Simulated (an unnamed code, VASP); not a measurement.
## Ba7Al8P36O109: VASP beside the unnamed code

One calculation is typed for both programs; each brings its own data sets. How far apart do they land? Of the first pair: The structure shown is frame 21 of the unnamed code's trajectory.

Main program and level: unnamed code; plane waves, with VASP 6.6.1 beside it; PBE.

## 1. Starting point

The cell holds 160 atoms: 36 P, 8 Al, 7 Ba and 109 O. Cell: a = 13.235 Å, b = 13.235 Å, c = 13.235 Å, α = 90.0°, β = 90.0°, γ = 90.0°. As first built, before any earlier steps moved the atoms or strained the cell (in the runner's words): 160 atoms (36 P, 8 Al, 7 Ba, 109 O) placed at random at 2.92 g/cm^3, melted at 4000 K for 10 ps at fixed volume with the Morse and Coulomb pair potential with partial charges (Pedone, Malavasi, Menziani, Cormack and Segre, J. Phys. Chem. B 110, 11780 (2006)). Quenched from 4000 K to 300 K at 100 K/ps and fixed volume, held 10 ps at zero pressure.

## 2. The unnamed code: dynamics, PBE

The unnamed code runs on its default PAW (the set named soft_2) files.

One frame of this run of dynamics is then solved in both programs, so the motion causes no difference.

The input, input.yaml:

```yaml
crystal:
  lattice:
    - [13.2347, 0.0, 0.0]
    - [0.0, 13.2347, 0.0]
    - [0.0, 0.0, 13.2347]
  atoms:
    - { symbol: P, position: [0.40611, 0.10085, 0.75839] }
    - { symbol: P, position: [0.01644, 0.58204, 0.60147] }
    - { symbol: P, position: [0.5699, 0.06915, 0.4611] }
    - { symbol: P, position: [0.55798, 0.71739, 0.37001] }
    - { symbol: P, position: [0.50602, 0.29302, 0.51037] }
    - { symbol: P, position: [0.69456, 0.80362, 0.19578] }
    - { symbol: P, position: [0.22163, 0.87258, 0.99009] }
    - { symbol: P, position: [0.28326, 0.23153, 0.90009] }
    - { symbol: P, position: [0.15198, 0.04953, 0.51536] }
    - { symbol: P, position: [0.14344, 0.56616, 0.94799] }
    - { symbol: P, position: [0.30134, 0.25414, 0.22929] }
    - { symbol: P, position: [0.05569, 0.50412, 0.27868] }
    - { symbol: P, position: [0.82346, 0.48044, 0.10296] }
    - { symbol: P, position: [0.54598, 0.57415, 0.93769] }
    - { symbol: P, position: [0.17897, 0.42391, 0.62766] }
    - { symbol: P, position: [0.98936, 0.83355, 0.69704] }
    - { symbol: P, position: [0.84023, 0.29459, 0.47765] }
    - { symbol: P, position: [0.76533, 0.02484, 0.58826] }
    - { symbol: P, position: [0.80055, 0.59791, 0.51977] }
    - { symbol: P, position: [0.08617, 0.17259, 0.18987] }
    - { symbol: P, position: [0.38334, 0.87372, 0.699] }
    - { symbol: P, position: [0.7371, 0.49023, 0.81799] }
    - { symbol: P, position: [0.83279, 0.48386, 0.34249] }
    - { symbol: P, position: [0.60367, 0.32322, 0.71473] }
    - { symbol: P, position: [0.42009, 0.41086, 0.83204] }
    - { symbol: P, position: [0.83188, 0.77378, 0.85662] }
    - { symbol: P, position: [0.30974, 0.61417, 0.59107] }
    - { symbol: P, position: [0.94501, 0.66157, 0.02072] }
    - { symbol: P, position: [0.94362, 0.26477, 0.6811] }
    - { symbol: P, position: [0.92786, 0.27876, 0.04227] }
[... 124 atom lines left out ...]
    - { symbol: O, position: [0.33102, 0.89101, 0.37234] }
    - { symbol: O, position: [0.7917, 0.9201, 0.55178] }
    - { symbol: O, position: [0.04052, 0.15247, 0.2924] }
    - { symbol: O, position: [0.67233, 0.41425, 0.74743] }
    - { symbol: O, position: [0.079, 0.48064, 0.60762] }
    - { symbol: O, position: [0.98103, 0.9207, 0.21435] }
kpoints:
  mp_grid: { grid: [1, 1, 1] }
hamiltonian:
  xc: pbe
scf:
  occupations: { method: fermi_dirac, width: 0.025 }
output:
  forces: true
md:
  timestep: 1.0
  n_steps: 63
  ensemble: nvt_nose_hoover
  temperature: 300
  initial_velocities: maxwell_boltzmann
  seed: 4830
```

Launch:

```
$ dft run input.yaml --threads 4 --pin off --max-ram 8192MiB --backend cpu --events-out ev --progress --plain --runs-dir out
```

Numbers of over 12 decimals in the logs are rounded to 6 here.

The program printed:

```text
Warning: md: disabling space-group detection — thermal motion breaks the input geometry's symmetry, so no spatial operation reduces the k-mesh or symmetrises the density; time reversal is kept, so that k and −k are solved as one point where they differ and the mesh holds both, and exact exchange and, on two spinor components, a DFT+U term hold to it where the run has them: on two components no moment then forms, and  [...]
Engine: dft, aarch64-unknown-linux-gnu
Pseudopotentials: kind: paw
Pseudopotential: P, paw, valence charge 5, recommended cutoff 420 eV (normal), P.paw
Pseudopotential: Al, paw, valence charge 3, recommended cutoff 420 eV (normal), Al.paw
Pseudopotential: Ba, paw, valence charge 10, recommended cutoff 420 eV (normal), Ba.paw
Pseudopotential: O, paw, valence charge 6, recommended cutoff 420 eV (normal), O.paw
Functional definition: PBE
  parameter kappa = 0.804
  parameter beta = 0.066725
  exchange = pbe_x(kappa = kappa, mu = beta*pi^2/3)
  correlation = pbe_c(beta = beta)
Crystal: 160 atoms, lattice volume = 2318.154 Å³
Basis set: ecut = 420 eV, 45385 PW (Γ), exchange–correlation on 180×180×180 points (8 copies of the dense FFT grid, shifted against one another)
Bands: 624, of which v1, the nominal top of the filled ones, is band 464 counted from 1 (463 counted from 0)
Symmetry: 1 space group operations
k-points: 1
Non-local potential: P, projectors of the file, l = 0: 2, l = 1: 2, l = 2: 2
Non-local potential: Al, projectors of the file, l = 0: 2, l = 1: 2, l = 2: 1
Non-local potential: Ba, projectors of the file, l = 0: 3, l = 1: 2, l = 2: 2, l = 3: 2
Non-local potential: O, projectors of the file, l = 0: 2, l = 1: 2, l = 2: 1
PAW form: soft (Blöchl's): semilocal exchange-correlation on the pseudo side does not see the compensation charge
PAW one-centre angular grid: P, 110 points (default); XC on 64 Gauss nodes
PAW one-centre angular grid: Al, 110 points (default); XC on 64 Gauss nodes
PAW one-centre angular grid: Ba, 194 points (default); XC on 64 Gauss nodes
PAW one-centre angular grid: O, 110 points (default); XC on 64 Gauss nodes
Initial density: superposition of atomic densities (neutral atoms: chi_scale 0, normalization atom), corrected by the library's trained network
Initial wavefunctions: pseudopotential atomic-orbital guess
Functional: x = pbe(κ = 0.804, μ = 0.219515), c = pbe(β = 0.066725)
SCF iter   1: F=—  HF=-135080.550045 eV  |F-HF|=—  |Δ(HF+E_count)|=         —  Δρ=4.47e-3  dr2=9.31e-1  ethr=1.77e-3  ⟨swp⟩=8.0  Hψ=3502  notcnv=0  defer=123
preconditioner: auto → Resta (q_TF=auto, 2.342 Å⁻¹)  ε∞=3.2  [insulator: Δε(μ)=1.976 eV  Ē_g=15.743 eV  σ=0.025 eV  W_gap=1.00  n_scr=484 (ndim 8)  ℏωp=23.3 eV  f_vac=0.170  D(μ)=0.00/eV (n_scr^D=0)  ε∞_Penn≈3.2]
SCF iter   2: F=—  HF=-135080.337890 eV  |F-HF|=—  |Δ(HF+E_count)|=   2.12e-1  Δρ=2.31e-3  dr2=2.34e-1  ethr=1.00e-4  ⟨swp⟩=3.0  Hψ=1112  notcnv=0  defer=154
SCF iter   3: F=—  HF=-135080.281216 eV  |F-HF|=—  |Δ(HF+E_count)|=   5.67e-2  Δρ=1.07e-3  dr2=6.96e-2  ethr=2.52e-5  ⟨swp⟩=2.0  Hψ=1074  notcnv=0  defer=154
SCF iter   4: F=—  HF=-135080.258280 eV  |F-HF|=—  |Δ(HF+E_count)|=   2.29e-2  Δρ=4.92e-4  dr2=6.75e-3  ethr=7.49e-6  ⟨swp⟩=3.0  Hψ=869  notcnv=0  defer=154
SCF iter   5: F=—  HF=-135080.257396 eV  |F-HF|=—  |Δ(HF+E_count)|=   8.84e-4  Δρ=2.81e-4  dr2=1.66e-3  ethr=7.27e-7  ⟨swp⟩=3.0  Hψ=1178  notcnv=0  defer=154
SCF iter   6: F=—  HF=-135080.257255 eV  |F-HF|=—  |Δ(HF+E_count)|=   1.41e-4  Δρ=8.35e-5  dr2=1.46e-4  ethr=1.79e-7  ⟨swp⟩=3.0  Hψ=887  notcnv=0  defer=154
SCF iter   7: F=—  HF=-135080.257298 eV  |F-HF|=—  |Δ(HF+E_count)|=   4.32e-5  Δρ=4.37e-5  dr2=3.97e-5  ethr=1.58e-8  ⟨swp⟩=3.0  Hψ=1041  notcnv=0  defer=154
SCF iter   8: F=—  HF=-135080.257941 eV  |F-HF|=—  |Δ(HF+E_count)|=   6.43e-4  Δρ=1.31e-5  dr2=3.91e-6  ethr=4.28e-9  ⟨swp⟩=3.0  Hψ=938  notcnv=0  defer=154
SCF iter   9: F=—  HF=-135080.257943 eV  |F-HF|=—  |Δ(HF+E_count)|=   2.30e-6  Δρ=5.84e-6  dr2=7.18e-7  ethr=4.22e-10  ⟨swp⟩=3.0  Hψ=915  notcnv=0  defer=154
SCF iter  10: F=—  HF=-135080.257944 eV  |F-HF|=—  |Δ(HF+E_count)|=   2.35e-7  Δρ=2.87e-6  dr2=1.65e-7  ethr=7.74e-11  ⟨swp⟩=3.0  Hψ=1119  notcnv=0  defer=154
SCF iter  11: F=-135080.257944 eV  HF=-135080.257944 eV  |F-HF|=1.16e-8  |Δ(HF+E_count)|=   3.92e-8  Δρ=7.51e-7  dr2=1.30e-8  ethr=1.08e-11  ⟨swp⟩=5.0  Hψ=1780  notcnv=0
SCF 1 converged in 11 iterations: F = -135080.257944 eV  dr2 = 1.30e-8
[...]
Σ components = -135087.403095   (vs F -135087.403095, Δ=0.00e0)
--- Forces (eV/Å), atoms counted from 1 ---
  atom   1  P     -1.00336248     0.59041365     0.19321970
  atom   2  P      2.38778257     2.05338975     1.93153656
  atom   3  P      1.39273991    -2.36719868    -1.77398600
  atom   4  P     -0.24613044    -0.70683748     0.75633923
  atom   5  P     -1.78884576     0.26807346     0.84672777
  atom   6  P     -0.39212444    -1.77388199    -0.10504870
  atom   7  P     -0.18058696     2.80338958    -1.27373709
  atom   8  P     -0.82213110     0.18476948    -1.16792163
  atom   9  P      3.73841562     1.31442949     0.14260128
  atom  10  P      0.46008312     0.87331535     0.09978160
  atom  11  P      0.41444985    -3.32554456     2.92504721
  atom  12  P     -0.05777899    -0.47652104    -3.20526186
  atom  13  P      0.11849603    -0.08227303    -3.22597756
  atom  14  P     -0.69463909    -0.25657952    -3.78838488
  atom  15  P      0.34560247     0.86898757    -0.64920848
  atom  16  P     -0.05915988     2.85107992     0.12720550
  atom  17  P     -0.67146762    -0.26192659     1.09471395
  atom  18  P      0.15905540     1.98316652    -0.67195627
  atom  19  P      1.98309783     0.00547968    -2.29638985
  atom  20  P      0.03190454     1.88531710     2.92643447
  atom  21  P      3.40094599     1.69691301     0.54834117
  atom  22  P      3.16536692     1.46468417    -2.58176471
  atom  23  P      0.37158176     1.21181092     2.82850416
  atom  24  P      1.50735530    -0.96694169     1.17567751
[...]
atom 153  O      0.01392225    -0.56043784    -0.56709537
  atom 154  O     -0.51278935    -0.30243520     0.33778790
  atom 155  O      3.59777571    -0.33761245     1.03188109
  atom 156  O     -1.91898435     0.26093832     1.05933700
  atom 157  O      0.46616920    -0.20788471     0.11337868
  atom 158  O     -1.27006231    -0.71695977    -1.00221287
  atom 159  O      0.19915182    -2.56354970    -0.00549480
  atom 160  O      0.16374733    -0.00493171     0.04650762
  max |Σ_I F_I| component: 1.08e-4 eV/Å
--- MD trajectory: 63 steps, t = 0.0 → 63.0 fs ---
  final state: T = 545.5 K   F+E_penalty+E_count = -135087.40309526 eV   E_kin = 11.210331 eV
  conserved energy: peak-to-peak 2.291e-2 eV (1.432e-4 eV/atom) over 63.0 fs
```

The job ended after 27 min (4 threads of Arm Neoverse V2, shared host; peak memory 4 GiB).

In the SCF lines HF is the Harris–Foulkes energy and dr2 the Hartree energy of the density residual, in eV; the loop may stop once dr2 is under the threshold and the program's other checks hold. Hψ counts applications of the Hamiltonian.

## 3. VASP: single point, PBE, pair 1

The same cell, functional, mesh and smearing now go to VASP, with its own data sets.

Lines of VASP's logs that name or quote its potential files are left out.

The input, INCAR:

```
SYSTEM = Ba7Al8P36O109
PREC = Accurate
ENCUT = 520
EDIFF = 1E-06
NELM = 120
ISMEAR = -1
SIGMA = 0.025
LREAL = Auto
ALGO = Normal
GGA = PE
NBANDS = 576
LORBIT = 11
LWAVE = .FALSE.
LCHARG = .FALSE.
ISIF = 2
LASPH = .TRUE.
GGA_COMPAT = .FALSE.
EFERMI = MIDGAP
```

The input, POSCAR:

```
Ba7Al8P36O109
1.0
   13.2347000000      0.0000000000      0.0000000000
    0.0000000000     13.2347000000      0.0000000000
    0.0000000000      0.0000000000     13.2347000000
P Al Ba O
36 8 7 109
Direct
    0.4104513136      0.1074523790      0.7550983400
    0.0188595132      0.5878334983      0.5987366544
    0.5714976539      0.0665145413      0.4516082722
    0.5501144718      0.7126871028      0.3691810166
    0.5036154956      0.2871693352      0.5082623709
    0.6836573553      0.7988016351      0.1971710730
    0.2290796165      0.8801483978      0.9823343181
    0.2872977854      0.2287622689      0.9091025864
    0.1547447241      0.0520374470      0.5179565838
    0.1550696276      0.5611914135      0.9449628628
    0.3118468873      0.2547772144      0.2361292662
    0.0587697492      0.5020665372      0.2719895426
    0.8212955337      0.4744950773      0.1046869215
    0.5410625099      0.5767112213      0.9348077403
    0.1859959047      0.4222007299      0.6244493642
    0.9919000808      0.8443561244      0.6946738498
    0.8308235170      0.2952465866      0.4749333192
    0.7701345705      0.0305031470      0.5816225528
    0.7990056443      0.5974521523      0.5267592012
    0.0772212442      0.1754252080      0.1953425465
    0.3887054486      0.8776549525      0.7026075393
    0.7417244063      0.4889872834      0.8150090293
    0.8393314544      0.4866525120      0.3429998413
    0.6042373458      0.3206419488      0.7251392174
    0.4164506940      0.4137910191      0.8269548989
    0.8328107173      0.7735876144      0.8562491027
    0.3031122730      0.6270788155      0.5880526193
    0.9484461302      0.6631506570      0.0299893462
    0.9485519128      0.2582000348      0.6882211157
    0.9274407429      0.2755030337      0.0388977461
[... 124 atom lines left out ...]
    0.3391085555      0.8938018996      0.3734652089
    0.7877624729      0.9180865452      0.5512251883
    0.0343264298      0.1488586821      0.2966746507
    0.6706234369      0.4211806841      0.7295745276
    0.0691439927      0.4728101128      0.6097153694
    0.9867847401      0.9201190809      0.2098271967
```

The input, KPOINTS:

```
Automatic mesh
0
Gamma
1 1 1
0 0 0
```

The projector-augmented-wave data sets are P, Al, Ba_sv and O (PBE family, release 64).

Launch:

```
$ export OMP_NUM_THREADS=3
$ mpirun -np 1 vasp_gam
```

The program printed:

```text
[banner, memory and clock lines left out]
running    1 mpi-ranks, on    1 nodes
[...]
Offloading initialized ...    1 GPUs detected
[...]
LDA part: xc-table for (Slater+PW92), standard interpolation
 POSCAR, INCAR and KPOINTS ok, starting setup
[...]
entering main loop
       N       E                     dE             d eps       ncg     rms          rms(c)
DAV:   1     0.913451334299E+04    0.91345E+04   -0.55173E+05  1168   0.158E+03
DAV:   2    -0.470329942564E+03   -0.96048E+04   -0.92953E+04  1416   0.385E+02
DAV:   3    -0.127426105946E+04   -0.80393E+03   -0.79758E+03  1352   0.119E+02
DAV:   4    -0.129781009982E+04   -0.23549E+02   -0.23431E+02  1472   0.200E+01
[...]
DAV:  18    -0.113414328711E+04   -0.45672E-06   -0.14170E-04  1336   0.211E-02    0.156E-02
DAV:  19    -0.113414328561E+04    0.15000E-05   -0.17590E-05  1360   0.729E-03    0.925E-03
DAV:  20    -0.113414328493E+04    0.68323E-06   -0.21411E-06   952   0.530E-03
   1 F= -.11341433E+04 E0= -.11341433E+04  d E =-.331894E-19
```

Hardware: 1 × NVIDIA H100 80GB HBM3 (shared with other runs) with 1 MPI rank × 3 threads of AMD EPYC 7R13 (Zen 3), shared host.

Parts of OUTCAR (step 3):

```text
  FREE ENERGIE OF THE ION-ELECTRON SYSTEM (eV)
  ---------------------------------------------------
  free  energy   TOTEN  =     -1134.1432849301 eV

  energy  without entropy=    -1134.1432849301  energy(sigma->0) =    -1134.14328493

[... 1 further part left out ...]
```

The run ends at a pressure of -4.17 GPa, with forces up to 3.8 eV/Å.

## 4. Side by side

Known differences besides the potentials themselves: the cutoff is 420 eV in the unnamed code and 520 eV in VASP (PREC = Accurate, projectors in real space). Total energies have different zeros and are not compared.

Forces on 10 of the 160 atoms, those with the largest forces and the largest differences (eV/Å; atoms numbered as in POSCAR):

| atom | unnamed code x, y, z | VASP x, y, z |
| --- | --- | --- |
| P11 | -2.194, 1.715, -2.545 | -2.251, 1.682, -2.470 |
| P12 | 1.239, -0.975, 3.513 | 1.230, -0.860, 3.476 |
| P15 | -0.885, 3.282, 1.450 | -0.882, 3.148, 1.305 |
| P17 | 3.098, -1.168, 1.085 | 3.094, -1.121, 1.079 |
| P25 | -1.394, 1.029, -0.740 | -1.326, 0.845, -0.671 |
| P27 | 2.055, -2.937, 0.108 | 2.057, -2.944, 0.120 |
| P35 | -0.606, 3.363, -1.125 | -0.528, 3.210, -1.172 |
| P36 | 0.910, -3.292, 1.571 | 0.896, -3.246, 1.537 |
| O61 | -0.124, 1.847, 1.022 | -0.110, 1.648, 0.927 |
| O90 | 2.216, 0.736, 1.248 | 2.345, 0.859, 1.347 |

The forces differ by 50 meV/Å r.m.s., which is 4.8 % of the r.m.s. force of 1.056 eV/Å (both taken over all components).

## 5. The unnamed code: dynamics, PBE

One frame of this run of dynamics is then solved in both programs, so the motion causes no difference.

The structure compared here is frame 42 of the unnamed code's trajectory.

This is the run of step 2 again, met here at its other cell.

## 6. VASP: single point, PBE, pair 2

The same cell, functional, mesh and smearing now go to VASP, with its own data sets.

INCAR is that of step 3.

The input, POSCAR:

```
Ba7Al8P36O109
1.0
   13.2347000000      0.0000000000      0.0000000000
    0.0000000000     13.2347000000      0.0000000000
    0.0000000000      0.0000000000     13.2347000000
P Al Ba O
36 8 7 109
Direct
    0.4058497737      0.1068101279      0.7545845391
    0.0213076231      0.5824537013      0.5983890832
    0.5735604132      0.0674363605      0.4508980181
    0.5444928861      0.7118937339      0.3725433897
    0.5098339970      0.2956243814      0.5040461816
    0.6764868112      0.7987562997      0.1984933546
    0.2354039004      0.8846290433      0.9773096481
    0.2913401890      0.2256190167      0.9080145375
    0.1532486569      0.0446704497      0.5203291348
    0.1533166600      0.5614180903      0.9457940112
    0.3070564501      0.2565679615      0.2324117660
    0.0656682811      0.5027616795      0.2724126727
    0.8214617634      0.4722736443      0.1071728109
    0.5344435461      0.5695104536      0.9340672626
    0.1865625968      0.4299606338      0.6206034138
    0.9939175047      0.8538841077      0.6992073866
    0.8313373178      0.2894134359      0.4795121914
    0.7729604751      0.0299817903      0.5764089855
    0.8006679411      0.5942333411      0.5206464824
    0.0779919454      0.1773897406      0.1981382275
    0.3861817797      0.8831254203      0.7097931952
    0.7415355089      0.4913749462      0.8152659297
    0.8490105556      0.5004873552      0.3527545014
    0.6130172954      0.3250319237      0.7202203299
    0.4152039714      0.4115998096      0.8275744822
    0.8379411698      0.7689105155      0.8545792500
    0.3027193665      0.6232706446      0.5876974922
    0.9530703378      0.6588589088      0.0338352966
    0.9477283202      0.2579582461      0.6816777109
    0.9305235479      0.2773768956      0.0395551089
[... 124 atom lines left out ...]
    0.3423878139      0.8897217164      0.3663400002
    0.7836445103      0.9177767535      0.5397024489
    0.0295737720      0.1483524372      0.2934105042
    0.6652360839      0.4277014213      0.7212857110
    0.0774932564      0.4749786546      0.6006482958
    0.9815560610      0.9145050511      0.2123886450
```

KPOINTS is that of step 3.

The program printed:

```text
[... set-up lines as in an earlier step ...]
 entering main loop
       N       E                     dE             d eps       ncg     rms          rms(c)
DAV:   1     0.917164622268E+04    0.91716E+04   -0.55180E+05  1168   0.158E+03
DAV:   2    -0.463887766741E+03   -0.96355E+04   -0.93199E+04  1408   0.386E+02
DAV:   3    -0.127652745169E+04   -0.81264E+03   -0.80635E+03  1352   0.120E+02
DAV:   4    -0.130028426483E+04   -0.23757E+02   -0.23636E+02  1440   0.201E+01
[...]
DAV:  17    -0.113484436011E+04    0.27229E-04   -0.14352E-04  1392   0.325E-02    0.183E-02
DAV:  18    -0.113484435729E+04    0.28183E-05   -0.54544E-05  1408   0.146E-02    0.107E-02
DAV:  19    -0.113484435663E+04    0.66550E-06   -0.79965E-06  1320   0.491E-03
   1 F= -.11348444E+04 E0= -.11348444E+04  d E =0.000000E+00
```

Hardware: 1 × NVIDIA H100 80GB HBM3 (shared with other runs) with 1 MPI rank × 3 threads of AMD EPYC 7R13 (Zen 3), shared host.

From OUTCAR (step 6):

```text
  FREE ENERGIE OF THE ION-ELECTRON SYSTEM (eV)
  ---------------------------------------------------
  free  energy   TOTEN  =     -1134.8443566253 eV

  energy  without entropy=    -1134.8443566253  energy(sigma->0) =    -1134.84435663

[... 1 part as in an earlier step ...]
```

The run ends at a pressure of -2.14 GPa, with forces up to 5.0 eV/Å.

(Continued in part 2 of 2.)

[Lines on the potential files, build, host, timing and source positions are cut from VASP's logs without a mark.]

[Logs are printed without paths, hosts, clocks, repeated set-up lines and the standing remarks that a program may print on its own settings, such as how far it seeks lower states.]

[Hosts, paths, dates, database ids (printed as entryN), source tags and the programs' standing remarks are cut or masked in the printed files.]

[VASP runs that did not converge can be left out without a line of their own.]
